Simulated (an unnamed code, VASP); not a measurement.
# NiSe2 in two plane-wave programs, part 2 of 2

Wanted: the spread between two codes on one cell, functional and k mesh. The structure shown is the start of the unnamed-code relaxation below; VASP solves that cell, so the two are compared at the walk's first step.

VASP 6.6.1 and the unnamed code.

So far: Set-up; the unnamed code: relaxation, PBE; VASP: single point, PBE, start cell.

## 3. VASP: single point, PBE, start cell (continued)

Level of this step: PBE, zero-moment start; plane waves and PAW (Se, Ni) (VASP).

Numbers of over 12 decimals in the logs are rounded to 6 here.

Parts of OUTCAR (step 3):

```text
ion  position               nearest neighbor table
   1  1.000  0.333  0.360-   2 2.32   3 2.48   3 2.48   3 2.48
   2  1.000  0.333  0.278-   1 2.32   3 2.48   3 2.48   3 2.48
   3  0.000  0.000  0.319-   1 2.48   1 2.48   2 2.48   2 2.48   1 2.48   2 2.48

  LATTYP: Found a hexagonal cell.
 ALAT       =     3.8005067224
 C/A-ratio  =     7.4814828856

 Subroutine GETGRP returns: Found 12 space group operations
 (whereof  6 operations were pure point group operations)

The static configuration has the point symmetry C_3v.
 The point group associated with its full space group is D_3h.

 Found     24 irreducible k-points:

   k-points           NKPTS =     24   k-points in BZ     NKDIM =     24   number of bands    NBANDS=     18

   dimension x,y,z NGX =    28 NGY =   50 NGZ =  216
   dimension x,y,z NGXF=    56 NGYF=  100 NGZF=  432

   ENCUT  =  520.0 eV  38.22 Ry    6.18 a.u.   7.07 12.24 52.87*2*pi/ulx,y,z

   NELECT =      22.0000    total number of electrons

 k-points in reciprocal lattice and weights: Automatic mesh
   0.00000000  0.00000000  0.00000000       0.005
   0.07142857  0.00000000  0.00000000       0.031
   0.14285714  0.00000000  0.00000000       0.031
   0.21428571 -0.00000000  0.00000000       0.031
   0.28571429  0.00000000  0.00000000       0.031
   0.35714286  0.00000000  0.00000000       0.031
   0.42857143 -0.00000000  0.00000000       0.031
   0.50000000  0.00000000  0.00000000       0.015
   0.00000000  0.07142857  0.00000000       0.031
[...]
0.00000000  0.28571429  0.00000000       0.031
  -0.35714286  0.28571429  0.00000000       0.031

 dipolmoment           0.000000      0.000000      0.000016 electrons x Angstroem

 average (electrostatic) potential at core
       1 -61.8307       2 -61.8307       3 -93.5236

 E-fermi :  -2.0078

 spin component 1
 k-point     1 :       0.0000    0.0000    0.0000
  band No.  band energies     occupation
    ...
      4      -6.4035      1.00000
      5      -6.4035      1.00000
      6      -4.7497      1.00000
      7      -4.7497      1.00000
      8      -3.5704      1.00000
      9      -2.0009      0.46550
     10      -2.0009      0.46547
     11      -1.8095      0.01860
     12      -1.7085      0.00250
     13      -1.7085      0.00250
    ...

 k-point     2 :       0.0714    0.0000    0.0000
  band No.  band energies     occupation
    ...
      7      -4.8413      1.00000
      8      -3.6400      1.00000
      9      -2.5057      0.99995
     10      -2.2589      0.99345
     11      -2.2517      0.99243
     12      -1.7091      0.00254
     13      -1.5771      0.00018
     14       0.4808      0.00000
     15       1.3358      0.00000
     16       1.7155      0.00000
    ...

 k-point     3 :       0.1429    0.0000    0.0000
  band No.  band energies     occupation
    ...
      7      -5.0201      1.00000
      8      -3.8321      1.00000
      9      -3.0793      1.00000
     10      -3.0337      1.00000
     11      -2.7843      1.00000
     12      -1.7061      0.00239
     13      -1.1141      0.00000
     14       1.8241      0.00000
     15       1.8895      0.00000
     16       2.3218      0.00000
    ...

 k-point     4 :       0.2143   -0.0000    0.0000
  band No.  band energies     occupation
    ...
      7      -5.1477      1.00000
      8      -4.0194      1.00000
      9      -3.6210      1.00000
     10      -3.5441      1.00000
     11      -3.0465      1.00000
     12      -1.8170      0.02152
     13      -0.5891      0.00000
     14       2.3748      0.00000
     15       3.1127      0.00000
     16       3.2617      0.00000
    ...

 k-point     5 :       0.2857    0.0000    0.0000
  band No.  band energies     occupation
    ...
      7      -5.1567      1.00000
      8      -4.0772      1.00000
      9      -3.8978      1.00000
     10      -3.8637      1.00000
     11      -3.1233      1.00000
     12      -1.9780      0.35500
     13      -0.2536      0.00000
     14       2.7959      0.00000
     15       3.7095      0.00000
     16       4.3259      0.00000
    ...

 k-point     6 :       0.3571    0.0000    0.0000
  band No.  band energies     occupation
    ...
      8      -4.0739      1.00000
      9      -3.9381      1.00000
     10      -3.9230      1.00000
     11      -3.1286      1.00000
     12      -2.0102      0.51159
     13      -0.2071      0.00000
     14       2.9703      0.00000
     15       3.4972      0.00000
     16       4.4250      0.00000
     17       4.9147      0.00000
    ...

  Total       -1.6182023     -1.6182017      1.7332060      0.0000002      0.0000000      0.0000000
  in kB       -7.2895477     -7.2895450      7.8076071      0.0000011      0.0000000      0.0000000
  external PRESSURE =      -2.2571619 kB  Pullay stress =       0.0000000 kB

  energy-cutoff  :      520.00
  volume of cell :      355.67
      direct lattice vectors                 reciprocal lattice vectors
     3.800507000  0.000000000  0.000000000     0.263122789 -0.455742083  0.000000000
     5.700760000  3.291335000  0.000000000     0.000000000  0.303828082  0.000000000
     0.000000000  0.000000000 28.433426000     0.000000000  0.000000000  0.035169874

 POSITION                                       TOTAL-FORCE (eV/Angst)
 -----------------------------------------------------------------------------------
      5.70076      1.09711     10.23008        -0.000000     -0.000000      0.749715
      5.70076      1.09711      7.91336        -0.000000     -0.000000     -0.749715
      0.00000      0.00000      9.07172         0.000000      0.000000      0.000000
 -----------------------------------------------------------------------------------
    total drift:                                0.000201     -0.000215      0.000755

  FREE ENERGIE OF THE ION-ELECTRON SYSTEM (eV)
  ---------------------------------------------------
  free  energy   TOTEN  =       -12.5652478215 eV

  energy  without entropy=      -12.5517532481  energy(sigma->0) =      -12.55850053

 vacuum level on the upper side and lower side of the slab         1.512         1.512

 total charge
# of ion       s       p       d       tot
------------------------------------------
    1        1.482   2.228   0.071   3.781
    2        1.482   2.228   0.071   3.781
    3        0.363   0.416   8.443   9.222
--------------------------------------------------
tot          3.328   4.871   8.584  16.783

 magnetization (x)
# of ion       s       p       d       tot
------------------------------------------
    1        0.000  -0.000   0.000   0.000
    2        0.000  -0.000   0.000   0.000
    3       -0.000   0.000   0.000   0.000
--------------------------------------------------
tot          0.000   0.000   0.000   0.000

[... 4 further parts left out ...]
```

This run allows spin, but its moments start at zero, where symmetry between the spins tends to hold them, although Ni can carry a moment.

## 4. Comparison

Known differences besides the potentials themselves: the unnamed code cuts the interaction across the vacuum, VASP repeats the sheet with a dipole correction (LDIPOL); the data sets hold 50 valence electrons in the unnamed code (on its default PAW (the set named soft_2) files) and 22 in VASP; the unnamed code takes its cutoff from its data sets, VASP runs at 520 eV. Total energies have different zeros and are not compared.

Forces (eV/Å; atoms numbered as in POSCAR):

| atom | unnamed code x, y, z | VASP x, y, z |
| --- | --- | --- |
| Se1 | 0.000, 0.000, 0.721 | 0.000, 0.000, 0.750 |
| Se2 | 0.000, 0.000, -0.721 | 0.000, 0.000, -0.750 |
| Ni3 | 0.000, 0.000, 0.000 | 0.000, 0.000, 0.000 |

The forces differ by 13 meV/Å r.m.s., which is 3.8 % of the r.m.s. force of 0.353 eV/Å (both taken over all components). Moments aren't recorded for both runs of this pair, so they may hold unlike magnetic states. Where the cell holds vacuum, a pressure given here is an average over it and none of the material.

## 5. What came out

```json
{
 "r.m.s. force difference (single point, PBE, start cell)": "3.8 % of the r.m.s. force"
}
```

In words: The r.m.s. force difference is 3.8 % of the r.m.s. force (single point, PBE, start cell), beyond the 3 % picked in this series as the mark of a large difference. The data sets hold unlike numbers of valence electrons (50 in the unnamed code and 22 in VASP), so part of the differences may come from the potentials. What causes the difference of the single point, PBE, start cell pair stays open here. Such differences can come from data sets, numerical settings and the points named under the comparisons, not from the functional's error against experiment.

Measured cost of the runs behind these results (PBE, spin-polarised, NiSe2, 3 atoms, k-mesh 14×14×1), on shared hosts:

| program | run | cutoff | hardware | wall time |
| --- | --- | --- | --- | --- |
| VASP | SCF | 520 eV | 2 MPI ranks of Intel Xeon Platinum 8375C at 2.90GHz (Ice Lake) | not given |
| unnamed code | cell relaxation | 420 eV | 4 threads of AMD EPYC 9R45 (Zen 5) | 30 s |

[Lines on the potential files, build, host, timing and source positions are cut from VASP's logs without a mark.]

[Logs are printed without paths, hosts, clocks, repeated set-up lines and the standing remarks that a program may print on its own settings, such as how far it seeks lower states.]

[Hosts, paths, dates, database ids (printed as entryN), source tags and the programs' standing remarks are cut or masked in the printed files.]

[VASP runs that did not converge can be left out without a line of their own.]
